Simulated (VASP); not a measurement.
**Te2Pt: input slips in a relaxation and what they do**

Aim: see how common mistakes in a VASP relaxation show up, on Te2Pt. The starting structure is a measured crystal structure from the Crystallography Open Database. The first relaxation on each setting starts from this cell expanded by 3 % in volume.

Program: VASP 6.6.1. Level of theory: Kohn-Sham DFT with plane waves and PAW; PBEsol. Results are calculated unless marked as measured.

**1. Starting point**

The structure is trigonal, space group P-3m1 (No. 164). Conventional cell: a = 4.026 Å, b = 4.026 Å, c = 5.221 Å, α = 90.00°, β = 90.00°, γ = 120.00°. Nearest to Pt lie 6 Te at 2.68 Å. Nearest to Te lie 3 Pt at 2.68 Å. Farther neighbours and most contacts between anions are not listed.

Coordinates:

```cif
data_structure
_symmetry_space_group_name_H-M 'P 1'
_symmetry_Int_Tables_number 1
_cell_length_a 4.0259
_cell_length_b 4.0259
_cell_length_c 5.2209
_cell_angle_alpha 90.000
_cell_angle_beta 90.000
_cell_angle_gamma 120.000
_cell_volume 73.28
loop_
_atom_site_label
_atom_site_type_symbol
_atom_site_fract_x
_atom_site_fract_y
_atom_site_fract_z
_atom_site_occupancy
Pt1 Pt 0.00000 0.00000 0.00000 1
Te2 Te 0.66667 0.33333 0.74600 1
Te3 Te 0.33333 0.66667 0.25400 1
```

**2. Reference relaxation**

This run starts from the cell of an earlier relaxation, which isn't shown; the restart sets up the plane waves anew.

File INCAR:

```
SYSTEM = Te2Pt
PREC = Accurate
ENCUT = 450
EDIFF = 1E-06
NELM = 100
ISMEAR = 1
SIGMA = 0.15
LREAL = .FALSE.
ALGO = Normal
GGA = PS
NBANDS = 17
LORBIT = 11
LWAVE = .FALSE.
LCHARG = .FALSE.
KPAR = 2
IBRION = 2
NSW = 50
ISIF = 3
EDIFFG = -0.004
```

File POSCAR:

```
Te2Pt
1.0
    4.0436117445      0.0000000000      0.0000000000
   -2.0218058723      3.5018704938      0.0000000000
    0.0000000000      0.0000000000      5.1358178333
Pt Te
1 2
Direct
    0.0000000000      0.0000000000      0.0000000000
    0.6666666667      0.3333333333      0.7378993503
    0.3333333333      0.6666666667      0.2621006497
```

File KPOINTS:

```
Automatic mesh
0
Gamma
10 10 8
0 0 0
```

PAW data sets: Pt and Te (PBE family, release 64).

The run is started by

```bash
$ mpirun -np 2 vasp_std
```

What it wrote:

```text
[banner, memory and clock lines left out]
running    2 mpi-ranks, on    1 nodes
 distrk:  each k-point on    1 cores,    2 groups
 distr:  one band on    1 cores,    1 groups

 POSCAR found type information on POSCAR PtTe
 POSCAR found :  2 types and       3 ions
|                                                                             |
|               ----> ADVICE to this user running VASP <----                  |
|                                                                             |
|     You enforced a specific xc type in the INCAR file but a different       |
|     [... a line on the potential file left out ...]
|     I HOPE YOU KNOW WHAT YOU ARE DOING!                                     |
|                                                                             |

 LDA part: xc-table for (Slater+PW92), standard interpolation
 POSCAR, INCAR and KPOINTS ok, starting setup
 FFT: planning ... GRIDC
 FFT: planning ... GRID_SOFT
 FFT: planning ... GRID
 WAVECAR not read
 entering main loop
       N       E                     dE             d eps       ncg     rms          rms(c)
DAV:   1     0.950525976571E+02    0.95053E+02   -0.86011E+03  3220   0.977E+02
DAV:   2    -0.118399643828E+02   -0.10689E+03   -0.10398E+03  4074   0.189E+02
DAV:   3    -0.156783475364E+02   -0.38384E+01   -0.37909E+01  3788   0.373E+01
DAV:   4    -0.157274535047E+02   -0.49106E-01   -0.49082E-01  4256   0.460E+00
DAV:   5    -0.157282428882E+02   -0.78938E-03   -0.78936E-03  3979   0.490E-01    0.136E+01
DAV:   6    -0.154147613103E+02    0.31348E+00   -0.25737E+00  3330   0.135E+01    0.908E+00
DAV:   7    -0.152893191991E+02    0.12544E+00   -0.61665E-01  3294   0.755E+00    0.392E+00
DAV:   8    -0.152570357780E+02    0.32283E-01   -0.78838E-02  3497   0.223E+00    0.104E+00
DAV:   9    -0.152554442815E+02    0.15915E-02   -0.76334E-03  3631   0.706E-01    0.484E-01
DAV:  10    -0.152553867147E+02    0.57567E-04   -0.10762E-03  3658   0.214E-01    0.713E-02
DAV:  11    -0.152553646100E+02    0.22105E-04   -0.14784E-04  3715   0.879E-02    0.453E-02
DAV:  12    -0.152553640720E+02    0.53800E-06   -0.98607E-06  3904   0.198E-02
   1 F= -.15255364E+02 E0= -.15254458E+02  d E =-.152554E+02
 curvature:   0.00 expect dE= 0.000E+00 dE for cont linesearch  0.000E+00
 trial: gam= 0.00000 g(F)=  0.995E-06 g(S)=  0.411E-04 ort = 0.000E+00 (trialstep = 0.100E+01)
 search vector abs. value=  0.421E-04
 bond charge predicted
       N       E                     dE             d eps       ncg     rms          rms(c)
DAV:   1    -0.152556810515E+02   -0.31644E-03   -0.53002E-03  3309   0.589E-01    0.121E-01
DAV:   2    -0.152554209673E+02    0.26008E-03   -0.19495E-03  3295   0.409E-01    0.891E-02
DAV:   3    -0.152553362797E+02    0.84688E-04   -0.22810E-04  3291   0.143E-01    0.290E-02
DAV:   4    -0.152553247822E+02    0.11497E-04   -0.33887E-05  3422   0.292E-02    0.108E-02
DAV:   5    -0.152553222454E+02    0.25369E-05   -0.67099E-06  3397   0.184E-02    0.148E-02
DAV:   6    -0.152553222371E+02    0.82268E-08   -0.75358E-07  1710   0.736E-03
   2 F= -.15255322E+02 E0= -.15254419E+02  d E =0.418348E-04
 trial-energy change:    0.000042  1 .order    0.000020   -0.000042    0.000082
 step:   0.1823(harm=  0.3378)  dis= 0.00003  next Energy=   -15.255368 (dE=-0.370E-05)
 bond charge predicted
       N       E                     dE             d eps       ncg     rms          rms(c)
DAV:   1    -0.152555844294E+02   -0.26218E-03   -0.35999E-03  3295   0.488E-01    0.960E-02
DAV:   2    -0.152554221813E+02    0.16225E-03   -0.12026E-03  3290   0.322E-01    0.675E-02
DAV:   3    -0.152553704329E+02    0.51748E-04   -0.13845E-04  3292   0.112E-01    0.230E-02
DAV:   4    -0.152553642692E+02    0.61637E-05   -0.22261E-05  3358   0.234E-02    0.800E-03
DAV:   5    -0.152553635712E+02    0.69799E-06   -0.40402E-06  3276   0.145E-02
   3 F= -.15255364E+02 E0= -.15254458E+02  d E =0.500775E-06
 curvature:  -0.16 expect dE=-0.134E-06 dE for cont linesearch -0.117E-06
 trial: gam= 0.00000 g(F)=  0.952E-08 g(S)=  0.832E-06 ort =-0.556E-05 (trialstep = 0.836E+00)
 search vector abs. value=  0.841E-06
 reached required accuracy - stopping structural energy minimisation
```

Run time: 31 s. Hardware: 2 MPI ranks of Intel Xeon 6975P-C (Granite Rapids), shared host; peak memory 0.46 GiB; 60 s of CPU time.

Lines that name or quote the potential files are left out of all logs, and their timing lines are given in words.

Parts of OUTCAR (step 2):

```text
ion  position               nearest neighbor table
   1  0.000  0.000  0.000-   2 2.69   3 2.69   2 2.69   3 2.69   2 2.69   3 2.69
   2  0.667  0.333  0.738-   1 2.69   1 2.69   1 2.69   3 3.38   3 3.38   3 3.38   3 3.56   3 3.56
                             3 3.56
   3  0.333  0.667  0.262-   1 2.69   1 2.69   1 2.69   2 3.38   2 3.38   2 3.38   2 3.56   2 3.56
                             2 3.56

  LATTYP: Found a hexagonal cell.
 ALAT       =     4.0436117445
 C/A-ratio  =     1.2701065675

 Subroutine GETGRP returns: Found 12 space group operations
 (whereof 12 operations were pure point group operations)

The static configuration has the point symmetry D_3d.

 Found     94 irreducible k-points:

   k-points           NKPTS =     94   k-points in BZ     NKDIM =     94   number of bands    NBANDS=     17

   dimension x,y,z NGX =    28 NGY =   28 NGZ =   36
   dimension x,y,z NGXF=    56 NGYF=   56 NGZF=   72

   ENCUT  =  450.0 eV  33.07 Ry    5.75 a.u.   6.99  6.99  8.88*2*pi/ulx,y,z

   NELECT =      22.0000    total number of electrons

 k-points in reciprocal lattice and weights: Automatic mesh
   0.00000000  0.00000000  0.00000000       0.001
   0.10000000  0.00000000  0.00000000       0.007
   0.20000000  0.00000000  0.00000000       0.007
   0.30000000  0.00000000  0.00000000       0.007
   0.40000000  0.00000000  0.00000000       0.007
   0.50000000  0.00000000  0.00000000       0.004
   0.10000000  0.10000000  0.00000000       0.007
   0.20000000  0.10000000  0.00000000       0.015
   0.30000000  0.10000000  0.00000000       0.015
[...]
0.40000000  0.20000000  0.50000000       0.007
   0.30000000  0.30000000  0.50000000       0.007

 average (electrostatic) potential at core
       1 -65.8841       2 -86.3464       3 -86.3464

 E-fermi :   8.6293

 k-point     1 :       0.0000    0.0000    0.0000
  band No.  band energies     occupation
    ...
      6       4.9099      2.00000
      7       4.9099      2.00000
      8       6.0079      2.00000
      9       8.1597      2.00009
     10       8.1597      2.00009
     11       9.5564     -0.00000
     12       9.5564     -0.00000
     13      10.2553     -0.00000
     14      11.1729     -0.00000
     15      12.8092      0.00000
    ...

 k-point     2 :       0.1000    0.0000    0.0000
  band No.  band energies     occupation
    ...
      6       4.8148      2.00000
      7       4.8584      2.00000
      8       5.8695      2.00000
      9       7.4328      2.00000
     10       7.8016      2.00000
     11       8.9406     -0.01245
     12       9.8615     -0.00000
     13      10.4975     -0.00000
     14      11.9270      0.00000
     15      13.2798      0.00000
    ...

 k-point     3 :       0.2000    0.0000    0.0000
  band No.  band energies     occupation
    ...
      7       4.7454      2.00000
      8       5.4414      2.00000
      9       6.6047      2.00000
     10       7.1222      2.00000
     11       8.0343      2.00000
     12      10.3896     -0.00000
     13      10.4282     -0.00000
     14      12.5070      0.00000
     15      13.6301      0.00000
     16      15.1503      0.00000
    ...

  Total       -0.0048244     -0.0048244     -0.0022738      0.0000000      0.0000000      0.0000000
  in kB       -0.1062592     -0.1062592     -0.0500820      0.0000000      0.0000000      0.0000000
  external PRESSURE =      -0.0875335 kB  Pullay stress =       0.0000000 kB

  energy-cutoff  :      450.00
  volume of cell :       72.74
      direct lattice vectors                 reciprocal lattice vectors
     4.043939916 -0.000000000 -0.000000000     0.247283595  0.142769250 -0.000000000
    -2.021969958  3.502154699  0.000000000     0.000000000  0.285538500 -0.000000000
     0.000000000  0.000000000  5.136298812     0.000000000  0.000000000  0.194692723

 POSITION                                       TOTAL-FORCE (eV/Angst)
 -----------------------------------------------------------------------------------
     -0.00000      0.00000      0.00000         0.000000      0.000000      0.000000
      2.02197      1.16738      3.79004         0.000000      0.000000      0.000314
     -0.00000      2.33477      1.34626        -0.000000     -0.000000     -0.000314
 -----------------------------------------------------------------------------------
    total drift:                                0.000000     -0.000000     -0.000000

  FREE ENERGIE OF THE ION-ELECTRON SYSTEM (eV)
  ---------------------------------------------------
  free  energy   TOTEN  =       -15.2553635712 eV

  energy  without entropy=      -15.2526480848  energy(sigma->0) =      -15.25445841

 reached required accuracy - stopping structural energy minimisation

 total charge
# of ion       s       p       d       tot
------------------------------------------
    1        0.669   0.631   8.097   9.397
    2        1.398   1.851   0.074   3.323
    3        1.398   1.851   0.074   3.323
--------------------------------------------------
tot          3.465   4.334   8.245  16.043

[... 3 further parts left out ...]
```

The PAW data sets were made with PBE, which is usual practice but a small mismatch for other functionals. The run keeps the 12 symmetry operations of its start, so it cannot find a distortion of lower symmetry.

The reference relaxation ends at 24.248 Å³ an atom.

**3. Relaxation with too few electronic steps**

A slip made on purpose: too few electronic steps. Against step 2 the input has NELM = 4 (also changed: NSW).

Edit INCAR of step 2 so:

```diff
@@ -4,3 +4,3 @@
 EDIFF = 1E-06
-NELM = 100
+NELM = 4
 ISMEAR = 1
@@ -16,3 +16,3 @@
 IBRION = 2
-NSW = 50
+NSW = 30
 ISIF = 3
```

File POSCAR:

```
Te2Pt
1.0
    4.0657629885      0.0000000000      0.0000000000
   -2.0328814943      3.5210540338      0.0000000000
    0.0000000000      0.0000000000      5.2725954412
Pt Te
1 2
Direct
    0.0000000000      0.0000000000      0.0000000000
    0.6666666667      0.3333333333      0.7460000000
    0.3333333333      0.6666666667      0.2540000000
```

KPOINTS is that of step 2.

The run is started by

```bash
$ mpirun -np 2 vasp_std
```

What it wrote:

```text
[banner, memory and clock lines left out]
running    2 mpi-ranks, on    1 nodes
[...]
[... a notice as in an earlier step ...]

 LDA part: xc-table for (Slater+PW92), standard interpolation
 POSCAR, INCAR and KPOINTS ok, starting setup
[...]
entering main loop
       N       E                     dE             d eps       ncg     rms          rms(c)
DAV:   1     0.920048706163E+02    0.92005E+02   -0.85639E+03  3260   0.972E+02
DAV:   2    -0.119256561402E+02   -0.10393E+03   -0.10071E+03  4032   0.188E+02
DAV:   3    -0.156738885977E+02   -0.37482E+01   -0.37186E+01  3846   0.368E+01
DAV:   4    -0.157237001220E+02   -0.49812E-01   -0.49799E-01  4388   0.451E+00
|                                                                             |
|           W    W    AA    RRRRR   N    N  II  N    N   GGGG   !!!           |
|           W    W   A  A   R    R  NN   N  II  NN   N  G    G  !!!           |
|           W    W  A    A  R    R  N N  N  II  N N  N  G       !!!           |
[...]
|     The electronic self-consistency was not achieved in the given           |
[... from here on, the cycles between the ionic steps are left out ...]
   2 F= 0.20229498E+02 E0= 0.20229478E+02  d E =0.359532E+02
[...]
|     The electronic self-consistency was not achieved in the given           |
   3 F= -.15441723E+02 E0= -.15441409E+02  d E =0.281977E+00
   5 F= -.15232985E+02 E0= -.15232078E+02  d E =0.490715E+00
   7 F= -.15244526E+02 E0= -.15243635E+02  d E =0.479174E+00
   9 F= -.15243975E+02 E0= -.15243079E+02  d E =0.479725E+00
  11 F= -.15244309E+02 E0= -.15243413E+02  d E =0.479391E+00
  13 F= -.15247143E+02 E0= -.15246243E+02  d E =-.279535E-02
  15 F= -.15250104E+02 E0= -.15249249E+02  d E =-.133040E-02
  17 F= -.15251779E+02 E0= -.15250872E+02  d E =-.300558E-02
  19 F= -.15251272E+02 E0= -.15250354E+02  d E =-.249782E-02
  21 F= -.15253096E+02 E0= -.15252206E+02  d E =-.182455E-02
  23 F= -.15253361E+02 E0= -.15252465E+02  d E =-.208993E-02
  25 F= -.15253350E+02 E0= -.15252451E+02  d E =-.207804E-02
  27 F= -.15254113E+02 E0= -.15253216E+02  d E =-.757355E-03
  29 F= -.15255555E+02 E0= -.15254653E+02  d E =-.219924E-02
  30 F= -.15255558E+02 E0= -.15254657E+02  d E =-.220217E-02
[...]
opt :   1.4071  next Energy=   -15.255582 (dE=-0.223E-02)
```

The job ended after 2.9 min (2 MPI ranks; peak memory 0.48 GiB).

Parts of OUTCAR (step 3):

```text
  Total        0.0009199      0.0009199      0.0001042     -0.0000000     -0.0000000     -0.0000000
  in kB        0.0202484      0.0202484      0.0022939     -0.0000000     -0.0000000     -0.0000000
  external PRESSURE =       0.0142636 kB  Pullay stress =       0.0000000 kB

 POSITION                                       TOTAL-FORCE (eV/Angst)
 -----------------------------------------------------------------------------------
     -0.00000      0.00000      0.00000        -0.000000      0.000000      0.000000
      2.02176      1.16727      3.79479         0.000000     -0.000000     -0.009089
     -0.00000      2.33453      1.34600        -0.000000      0.000000      0.009089
 -----------------------------------------------------------------------------------
    total drift:                               -0.000000     -0.000000      0.000000

  FREE ENERGIE OF THE ION-ELECTRON SYSTEM (eV)
  ---------------------------------------------------
  free  energy   TOTEN  =       -15.2555581585 eV

  energy  without entropy=      -15.2528553000  energy(sigma->0) =      -15.25465721

[... 1 part as in an earlier step ...]

[... 2 further parts left out ...]
[key lines of the parts left out:]
E-fermi :   8.6215
```

Logs of long relaxations may skip ionic steps without a mark.

The relaxation used up its 30 ionic steps (NSW) before forces and stress met EDIFFG.

**4. Relaxation with a k mesh far too coarse**

A slip made on purpose: a k mesh far too coarse. Against step 2 the input has a 2×2×2 mesh (also changed: NELM, NCORE and KPAR).

Edit INCAR of step 3 so:

```diff
@@ -4,3 +4,3 @@
 EDIFF = 1E-06
-NELM = 4
+NELM = 60
 ISMEAR = 1
@@ -14,5 +14,5 @@
 LCHARG = .FALSE.
-KPAR = 2
+NCORE = 2
 IBRION = 2
-NSW = 30
+NSW = 50
 ISIF = 3
```

POSCAR is that of step 3.

File KPOINTS:

```
Automatic mesh
0
Gamma
2 2 2
0 0 0
```

The run is started by

```bash
$ mpirun -np 2 vasp_std
```

What it wrote:

```text
[banner, memory and clock lines left out]
running    2 mpi-ranks, on    1 nodes
[...]
[... a notice as in an earlier step ...]

 LDA part: xc-table for (Slater+PW92), standard interpolation
 POSCAR, INCAR and KPOINTS ok, starting setup
[...]
entering main loop
       N       E                     dE             d eps       ncg     rms          rms(c)
DAV:   1     0.956778812305E+02    0.95678E+02   -0.82800E+03   136   0.965E+02
DAV:   2    -0.111947790465E+02   -0.10687E+03   -0.10340E+03   180   0.188E+02
DAV:   3    -0.156780150250E+02   -0.44832E+01   -0.44654E+01   148   0.386E+01
DAV:   4    -0.157434902642E+02   -0.65475E-01   -0.65469E-01   180   0.517E+00
[...]
DAV:  11    -0.150561376878E+02   -0.86698E-05   -0.68030E-05   141   0.435E-02    0.365E-02
DAV:  12    -0.150561365416E+02    0.11462E-05   -0.33616E-06   146   0.131E-02    0.238E-02
DAV:  13    -0.150561367894E+02   -0.24780E-06   -0.12981E-06   101   0.744E-03
   1 F= -.15056137E+02 E0= -.15051495E+02  d E =-.150561E+02
[... from here on, the cycles between the ionic steps are left out ...]
   2 F= -.15104540E+02 E0= -.15099873E+02  d E =-.484029E-01
   4 F= -.15145848E+02 E0= -.15141181E+02  d E =-.408148E-01
   7 F= -.15214831E+02 E0= -.15210022E+02  d E =-.109798E+00
  10 F= -.15304031E+02 E0= -.15304427E+02  d E =-.198998E+00
  13 F= -.15383050E+02 E0= -.15384899E+02  d E =-.319003E-01
  16 F= -.15383869E+02 E0= -.15385721E+02  d E =-.591462E-03
  19 F= -.15384745E+02 E0= -.15386582E+02  d E =-.166513E-03
  22 F= -.15385620E+02 E0= -.15387497E+02  d E =-.620769E-03
  25 F= -.15386866E+02 E0= -.15388638E+02  d E =-.186687E-02
  28 F= -.15386951E+02 E0= -.15388679E+02  d E =-.856589E-04
  31 F= -.15387022E+02 E0= -.15388771E+02  d E =-.156168E-03
  34 F= -.15387027E+02 E0= -.15388774E+02  d E =-.161279E-03
  35 F= -.15387027E+02 E0= -.15388776E+02  d E =-.378446E-06
  36 F= -.15387029E+02 E0= -.15388777E+02  d E =-.233353E-05
[...]
reached required accuracy - stopping structural energy minimisation
```

Elapsed: 26 s, on 2 MPI ranks; peak memory 0.27 GiB; 50 s of CPU time.

Parts of OUTCAR (step 4):

```text
  Total        0.0098968      0.0098968      0.0066180     -0.0000000     -0.0000000      0.0000000
  in kB        0.1560011      0.1560011      0.1043177     -0.0000000     -0.0000000      0.0000000
  external PRESSURE =       0.1387733 kB  Pullay stress =       0.0000000 kB

 POSITION                                       TOTAL-FORCE (eV/Angst)
 -----------------------------------------------------------------------------------
      0.00000      0.00000      0.00000        -0.000000      0.000000      0.000000
      1.99335      1.15086      6.06244        -0.000000     -0.000000      0.000842
     -0.00000      2.30172      1.32201         0.000000      0.000000     -0.000842
 -----------------------------------------------------------------------------------
    total drift:                               -0.000000      0.000000      0.000000

  FREE ENERGIE OF THE ION-ELECTRON SYSTEM (eV)
  ---------------------------------------------------
  free  energy   TOTEN  =       -15.3870292615 eV

  energy  without entropy=      -15.3922727181  energy(sigma->0) =      -15.38877708

[... 1 part as in an earlier step ...]

[... 3 further parts left out ...]
[key lines of the parts left out:]
E-fermi :   4.6383
```

With a k mesh far too coarse the cell ends at 33.881 Å³ an atom, +39.73 % from the reference, a by -1.4 %, b by -1.4 % and c by +43.8 %.

[end of part 1 of 2]

[Lines on the potential files, build, host, timing and source positions are cut from VASP's logs without a mark.]

[Logs are printed without paths, hosts, clocks, repeated set-up lines and the standing remarks that a program may print on its own settings, such as how far it seeks lower states.]

[Hosts, paths, dates, database ids (printed as entryN), source tags and the programs' standing remarks are cut or masked in the printed files.]
